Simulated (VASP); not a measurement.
# Sb15Au8 (a cell with a defect) in VASP: further runs, part 2 of 2

VASP 6.6.1. The steps go on from the part before.

**3. Single point, PBE**

Contents of INCAR:

```
ALGO     = Fast           # electronic algorithm
EDIFF    = 1E-6           # SCF threshold, eV
ENCUT    = 520            # plane-wave cutoff, eV
GGA      = PE             # functional
ISIF     = 2              # what is computed and relaxed
ISMEAR   = 1              # smearing method
LASPH    = T              # aspherical terms in the spheres
LCHARG   = T              # write CHGCAR
LELF     = T              # ELF
LREAL    = Auto         
LVHAR    = T            
LWAVE    = F              # write WAVECAR
NBANDS   = 98             # bands
NELM     = 100            # most SCF steps
PREC     = Accurate       # precision mode
SIGMA    = 0.15           # smearing width, eV
```

Contents of KPOINTS:

```
k-points
0
Gamma
  2 2 2
```

Contents of POSCAR:

```
Sb15Au8
1.0
    0.0000000000      6.5955720000      6.5955720000
    6.5955720000      0.0000000000      6.5955720000
    6.5955720000      6.5955720000      0.0000000000
Au Sb
8 15
Direct
    0.0037682858     -0.0106328913     -0.0041441440
    0.0037691196     -0.0106481288      0.5117186955
   -0.0210434364      0.5034810476      0.0091562187
    0.0095375352      0.4982869568      0.4964766513
    0.4937359489     -0.0102773497      0.0086282130
    0.4941829154      0.0223847151      0.4920816572
    0.4959500859      0.5206390742     -0.0208405730
    0.4959981485      0.5206331612      0.5048804713
    0.1146664004      0.1269872423      0.1295419867
    0.4822904670      0.3920543207      0.3131541131
    0.1279578178      0.1368302855      0.6179329101
    0.3659628005      0.3710706213      0.8818273836
    0.1314506915      0.6104537256      0.1329949093
    0.3798344556      0.8774072211      0.3661354163
    0.1314563013      0.6104857168      0.6258387445
    0.3798840343      0.8773902400      0.8773288352
    0.6246878209      0.1302644411      0.1155409265
    0.8616245869      0.3828953728      0.3735818516
    0.6247023761      0.1302674734      0.6302148623
    0.8615561319      0.3829413886      0.8826854593
    0.8754652364      0.8762005782      0.3745391605
    0.6304986891      0.6380837780      0.6160615789
    0.8582921239      0.8603962628      0.8909775377
```

Potentials or basis: VASP PAW PBE potentials, release 64 (Au, Sb).

Started as:

```sh
cat potpaw_PBE.64/Au/POTCAR potpaw_PBE.64/Sb/POTCAR > POTCAR
mpirun -np 1 vasp_std > vasp.out
```

OUTCAR:

```text
EDIFF = 1E-6
   ENCUT = 520
   GGA = PE
   ISIF = 2
   ISMEAR = 1
   LASPH = T
   LREAL = Auto
   NELM = 100
   PREC = Accurate

 ion  position               nearest neighbor table
   1  0.004  0.989  0.996-  16 2.87  11 2.88  21 2.89  13 2.89  17 2.89  23 2.90   9 2.91  20 3.00

   2  0.004  0.989  0.512-  14 2.87  11 2.88  21 2.89  15 2.89  19 2.89  23 2.89   9 2.91  18 3.00

   3  0.979  0.503  0.009-  23 2.72  20 2.78  18 2.78   9 2.87  13 2.93  15 2.93  12 2.95
   4  0.010  0.498  0.496-  11 2.75  15 2.77  13 2.77  21 2.88  22 2.89  18 2.95  20 2.95  10 3.62
[... 22 lines left out ...]
  17  0.625  0.130  0.116-   6 2.87   5 2.89   1 2.89   7 2.97  10 3.15  20 3.23  12 3.25  23 3.27
                            14 3.28  21 3.36
[... 1007 lines left out ...]
  in kB       85.2730432     85.2968488     81.9224262     -0.5914473     -0.4631041      0.4840319
  external PRESSURE =      84.1641061 kB  Pullay stress =       0.0000000 kB

 VOLUME and BASIS-vectors are now :
 -----------------------------------------------------------------------------
  energy-cutoff  :      520.00
  volume of cell :      573.84
      direct lattice vectors                 reciprocal lattice vectors
     0.000000000  6.595572000  6.595572000    -0.075808436  0.075808436  0.075808436
     6.595572000  0.000000000  6.595572000     0.075808436 -0.075808436  0.075808436
     6.595572000  6.595572000  0.000000000     0.075808436  0.075808436 -0.075808436

 POSITION                                       TOTAL-FORCE (eV/Angst)
 -----------------------------------------------------------------------------------
     13.09368      6.59309      6.55030         0.031950     -0.013845     -0.006156
      9.90042      3.39994      6.55020         0.013343     -0.033262     -0.007684
      3.38114      6.51717      9.77752        -0.028801      0.028423      0.015196
      6.56104      3.33745      3.34939        -0.009836      0.009026     -0.008522
      6.58470      3.31338      9.78426         0.020773     -0.020925      0.010994
      3.39320      6.50498      3.40706        -0.008478      0.006935      0.029263
[... 15 lines left out ...]
      8.27181      8.22178      8.36703        -0.000396     -0.000436      0.081025
     11.55131     11.53743     11.33573        -0.044526      0.048852     -0.016893
 -----------------------------------------------------------------------------------
    total drift:                               -0.002483      0.017511     -0.005648

  FREE ENERGIE OF THE ION-ELECTRON SYSTEM (eV)
  ---------------------------------------------------
  free  energy   TOTEN  =       -85.1837799047 eV

  energy  without entropy=      -85.1785828205  energy(sigma->0) =      -85.18204754
```

OSZICAR:

```text
N       E                     dE             d eps       ncg     rms          rms(c)
DAV:   1     0.108028803403E+04    0.10803E+04   -0.64074E+04  1568   0.142E+03
DAV:   2    -0.373356284111E+01   -0.10840E+04   -0.10371E+04  1756   0.261E+02
DAV:   3    -0.876164729727E+02   -0.83883E+02   -0.80586E+02  1882   0.713E+01
DAV:   4    -0.904058048000E+02   -0.27893E+01   -0.27304E+01  1888   0.122E+01
DAV:   5    -0.904871063596E+02   -0.81302E-01   -0.80900E-01  2000   0.220E+00    0.233E+01
RMM:   6    -0.854016945816E+02    0.50854E+01   -0.31172E+01  1568   0.151E+01    0.181E+01
RMM:   7    -0.852804408886E+02    0.12125E+00   -0.22670E+00  1721   0.364E+00    0.101E+01
RMM:   8    -0.851803676522E+02    0.10007E+00   -0.49566E-01  1688   0.168E+00    0.885E-01
RMM:   9    -0.851789346519E+02    0.14330E-02   -0.17248E-01  1834   0.100E+00    0.445E-01
RMM:  10    -0.851831502509E+02   -0.42156E-02   -0.41839E-02  2064   0.384E-01    0.261E-01
RMM:  11    -0.851836634718E+02   -0.51322E-03   -0.51944E-03  1946   0.154E-01    0.741E-02
RMM:  12    -0.851837709233E+02   -0.10745E-03   -0.92064E-04  1987   0.668E-02    0.389E-02
RMM:  13    -0.851837788326E+02   -0.79093E-05   -0.13904E-04  1881   0.308E-02    0.282E-02
RMM:  14    -0.851837802839E+02   -0.14513E-05   -0.41686E-05  1950   0.138E-02    0.791E-03
RMM:  15    -0.851837799047E+02    0.37925E-06   -0.70499E-06  1483   0.574E-03
   1 F= -.85183780E+02 E0= -.85182048E+02  d E =-.519708E-02
```

It took 13 min on 1 thread of Intel Xeon Platinum 8559C (Emerald Rapids), shared host; peak memory 0.81 GiB.

Results:

```yaml
Free_energy: -85.1838 eV
Pressure: 8.4 GPa
Largest_force: 0.643 eV/Å
Band_gap_on_the_k_mesh: none (metal or under the smearing width)
```

Forces in eV/Å, atoms in the order of the input:
```
Au   0.032 -0.014 -0.006
Au   0.013 -0.033 -0.008
Au  -0.029  0.028  0.015
Au  -0.010  0.009 -0.009
Au   0.021 -0.021  0.011
Au  -0.008  0.007  0.029
Au  -0.074  0.018  0.093
Au  -0.019  0.073  0.093
Sb   0.013 -0.011  0.023
Sb   0.259 -0.258 -0.529
Sb  -0.013  0.017  0.002
Sb  -0.002  0.001  0.004
Sb  -0.044  0.040  0.052
Sb   0.032  0.011 -0.004
Sb  -0.046  0.044  0.049
Sb  -0.007 -0.033 -0.005
Sb  -0.047  0.007  0.011
Sb  -0.022 -0.034  0.052
Sb  -0.003  0.045  0.011
Sb   0.031  0.023  0.051
Sb  -0.033  0.032 -0.002
Sb   0.000  0.000  0.081
Sb  -0.045  0.049 -0.017
```

Caveat: the k mesh is coarse (spacing up to 0.41 Å⁻¹), so the values aren't converged.

**4. Single point, PBE**

Contents of INCAR:

```
SYSTEM = Sb15Au8
ALGO = Fast ; EDIFF = 1E-7
ENCUT = 520 ; GGA = PE
ISIF = 2 ; ISMEAR = 1
LASPH = .True. ; LCHARG = .True.
LELF = .True. ; LREAL = Auto
LVHAR = .True. ; LWAVE = .False.
NBANDS = 98 ; NELM = 100
PREC = Accurate ; SIGMA = 0.15
```

Contents of KPOINTS:

```
k-points
0
Gamma
  2 2 2
  0 0 0
```

Contents of POSCAR:

```
Sb15Au8
1.0
    0.0000000000      6.5955720000      6.5955720000
    6.5955720000      0.0000000000      6.5955720000
    6.5955720000      6.5955720000      0.0000000000
Au Sb
8 15
Direct
    0.0085985719     -0.0090705552     -0.0093440721
    0.0085923556     -0.0090678261      0.5104069063
   -0.0305043293      0.5045576790      0.0132686748
    0.0063323545      0.5053039372      0.4944875896
    0.4942089935     -0.0068330692      0.0066159539
    0.4949704135      0.0300672936      0.4877799833
    0.4794473474      0.5200988633     -0.0063789009
    0.4794493942      0.5201018198      0.5074554565
    0.1187881809      0.1249144123      0.1284502694
    0.6048401109      0.3946040616      0.2505871363
    0.1355310805      0.1415125178      0.6117625583
    0.3597013269      0.3804751127      0.8802203964
    0.1234808747      0.6157045970      0.1355362355
    0.3837783895      0.8760686715      0.3655635933
    0.1234812538      0.6157313573      0.6258702808
    0.3838053015      0.8760634407      0.8751846694
    0.6188426872      0.1366379595      0.1161134319
    0.8628717115      0.3807068591      0.3849096788
    0.6188487519      0.1366356853      0.6290060210
    0.8628662533      0.3807126205      0.8721124567
    0.8746342243      0.8807099672      0.3726284847
    0.6190491136      0.6398342706      0.6208673031
    0.8580267943      0.8639688112      0.8892870095
```

Started as:

```sh
cat potpaw_PBE.64/Au/POTCAR potpaw_PBE.64/Sb/POTCAR > POTCAR
mpirun -np 1 vasp_std > vasp.out
```

Wall time 14 min (1 thread of Intel Xeon Platinum 8559C (Emerald Rapids), shared host); peak memory 0.86 GiB.

The run converged. Its results:

* Free energy: -84.8438 eV
* Pressure: 8.3 GPa
* Largest force: 0.034 eV/Å
* Band gap on the k mesh: none (metal or under the smearing width)

Forces on the atoms (eV/Å):
```
Au   0.025  0.000  0.000
Au   0.000 -0.025  0.000
Au   0.001  0.000 -0.014
Au   0.010 -0.010  0.002
Au   0.010 -0.010 -0.002
Au   0.001  0.000  0.015
Au  -0.025 -0.022  0.000
Au   0.022  0.025  0.001
Sb  -0.007  0.009  0.002
Sb  -0.008  0.009 -0.003
Sb  -0.006  0.006  0.002
Sb  -0.010  0.008  0.014
Sb   0.007  0.000 -0.010
Sb   0.000 -0.005  0.009
Sb   0.002 -0.007 -0.011
Sb   0.006 -0.001  0.009
Sb   0.014  0.016  0.018
Sb  -0.017 -0.015 -0.018
Sb  -0.018 -0.017  0.018
Sb   0.015  0.016 -0.018
Sb  -0.007  0.009 -0.001
Sb  -0.009  0.007 -0.010
Sb  -0.004  0.005 -0.001
```

Stress tensor (GPa, compression positive):
```
8.71 0.21 0.00
0.21 8.71 0.00
0.00 0.00 7.52
```

Levels at points of the mesh, in eV from the Fermi level:
| k point | band 79 | band 80 | band 81 | band 82 | band 83 | band 84 |
| --- | --- | --- | --- | --- | --- | --- |
| (0.00, 0.00, 0.00) | -0.90 | -0.27 | -0.11 | 0.03 | 0.17 | 0.31 |
| (0.50, 0.00, 0.00) | -0.64 | -0.46 | -0.21 | 0.21 | 0.70 | 0.86 |
| (0.00, 0.50, 0.00) | -0.64 | -0.46 | -0.21 | 0.21 | 0.70 | 0.86 |
| (0.00, 0.00, 0.50) | -0.40 | -0.23 | 0.00 | 0.11 | 0.60 | 0.88 |
| (0.50, 0.50, 0.50) | -0.40 | -0.23 | 0.00 | 0.11 | 0.60 | 0.88 |
| (0.50, 0.50, 0.00) | -0.60 | -0.49 | -0.39 | -0.10 | 0.09 | 0.12 |
| (0.00, 0.50, 0.50) | -0.81 | -0.27 | -0.24 | -0.08 | -0.06 | 0.12 |
| (0.50, 0.00, 0.50) | -0.81 | -0.27 | -0.24 | -0.08 | -0.06 | 0.12 |

Caveat: the k mesh is coarse (spacing up to 0.41 Å⁻¹), so the values aren't converged. Spin-orbit coupling is left out, which matters for the levels of Au, Sb.

**5. Single point, PBE**

Contents of INCAR:

```
SYSTEM = Sb15Au8
ALGO = Fast ; EDIFF = 1E-6
ENCUT = 520 ; GGA = PE
ISIF = 2 ; ISMEAR = 1
LASPH = .TRUE. ; LCHARG = .TRUE.
LELF = .TRUE. ; LREAL = Auto
LVHAR = .TRUE. ; LWAVE = .FALSE.
NBANDS = 98 ; NELM = 100
PREC = Accurate ; SIGMA = 0.15
```

Contents of KPOINTS:

```
k-points
0
G
  2 2 2
  0 0 0
```

Contents of POSCAR:

```
Sb15Au8
1.0
    0.0000000000      6.5955720000      6.5955720000
    6.5955720000      0.0000000000      6.5955720000
    6.5955720000      6.5955720000      0.0000000000
Au Sb
8 15
Direct
    0.0101950218     -0.0042966706     -0.0106092390
    0.0102097286     -0.0042956092      0.5051786259
   -0.0227149366      0.5052248690      0.0089975517
    0.0098600243      0.5057066317      0.4924697206
    0.5012967791     -0.0101145132      0.0046767741
    0.4960869959      0.0205585657      0.4919375454
    0.4789776383      0.5034305592     -0.0038100562
    0.4790031100      0.5034009939      0.5218356346
    0.1234046873      0.1239677923      0.1265689314
    0.6075241086      0.5174926451      0.1877036594
    0.1391649579      0.1411599328      0.6100486053
    0.3615598465      0.3689366138      0.8849888986
    0.1222314001      0.6195527848      0.1349860179
    0.3890723200      0.8680130397      0.3681896733
    0.1222236676      0.6195990280      0.6237128486
    0.3891123469      0.8680116751      0.8752337932
    0.6166527331      0.1378469525      0.1275436763
    0.8693226304      0.3747743183      0.3855471519
    0.6166953374      0.1377940382      0.6184997298
    0.8693185367      0.3747817475      0.8708586609
    0.8725780721      0.8847448713      0.3715989303
    0.6284907511      0.6335094212      0.6192374217
    0.8627881706      0.8714826402      0.8830748114
```

Started as:

```sh
cat potpaw_PBE.64/Au/POTCAR potpaw_PBE.64/Sb/POTCAR > POTCAR
mpirun -np 1 vasp_std > vasp.out
```

Run time: 11 min. Hardware: 1 thread of Intel Xeon Platinum 8559C (Emerald Rapids), shared host; peak memory 0.82 GiB.

Results (log left out):

```yaml
Free_energy: -85.1855 eV
Pressure: 8.4 GPa
Largest_force: 0.645 eV/Å
Band_gap_on_the_k_mesh: none (metal or under the smearing width)
```

Forces in eV/Å, atoms in the order of the input:
```
Au   0.033 -0.013  0.007
Au   0.014 -0.034  0.007
Au  -0.008  0.007 -0.030
Au   0.021 -0.021 -0.011
Au  -0.009  0.009  0.010
Au  -0.029  0.029 -0.014
Au  -0.074  0.020 -0.093
Au  -0.019  0.073 -0.093
Sb  -0.032  0.032  0.003
Sb   0.261 -0.258  0.530
Sb  -0.044  0.047  0.015
Sb   0.000  0.000 -0.083
Sb  -0.009 -0.035  0.005
Sb  -0.045  0.045 -0.050
Sb   0.032  0.011  0.005
Sb  -0.042  0.041 -0.053
Sb   0.032  0.024 -0.053
Sb  -0.004  0.043 -0.008
Sb  -0.024 -0.034 -0.053
Sb  -0.046  0.005 -0.008
Sb   0.009 -0.010 -0.029
Sb  -0.003  0.000 -0.004
Sb  -0.013  0.018  0.000
```

Stress tensor (GPa, compression positive):
```
 8.53 -0.06 -0.05
-0.06  8.53  0.05
-0.05  0.05  8.20
```

Levels at points of the mesh, in eV from the Fermi level:
```csv
k point,band 78,band 79,band 80,band 81,band 82,band 83,band 84,band 85
"(0.00, 0.00, 0.00)",-1.10,-1.00,-0.74,-0.01,0.15,0.20,0.32,0.44
"(0.50, 0.00, 0.00)",-0.76,-0.72,-0.31,-0.11,0.21,0.77,0.78,0.98
"(0.00, 0.50, 0.00)",-0.85,-0.76,-0.32,-0.22,0.57,0.74,0.86,0.92
"(0.00, 0.00, 0.50)",-0.79,-0.52,-0.28,-0.03,0.47,0.64,0.85,0.92
"(0.50, 0.50, 0.50)",-0.79,-0.52,-0.28,-0.03,0.47,0.64,0.85,0.92
"(0.50, 0.50, 0.00)",-0.89,-0.57,-0.48,-0.33,-0.06,-0.01,0.04,0.22
"(0.00, 0.50, 0.50)",-0.92,-0.67,-0.35,-0.26,-0.19,-0.04,0.13,0.20
"(0.50, 0.00, 0.50)",-0.92,-0.67,-0.35,-0.25,-0.19,-0.04,0.13,0.20
```

Caveat: the k mesh is coarse (spacing up to 0.41 Å⁻¹), so the values aren't converged. Spin-orbit coupling is left out, which matters for the levels of Au, Sb.
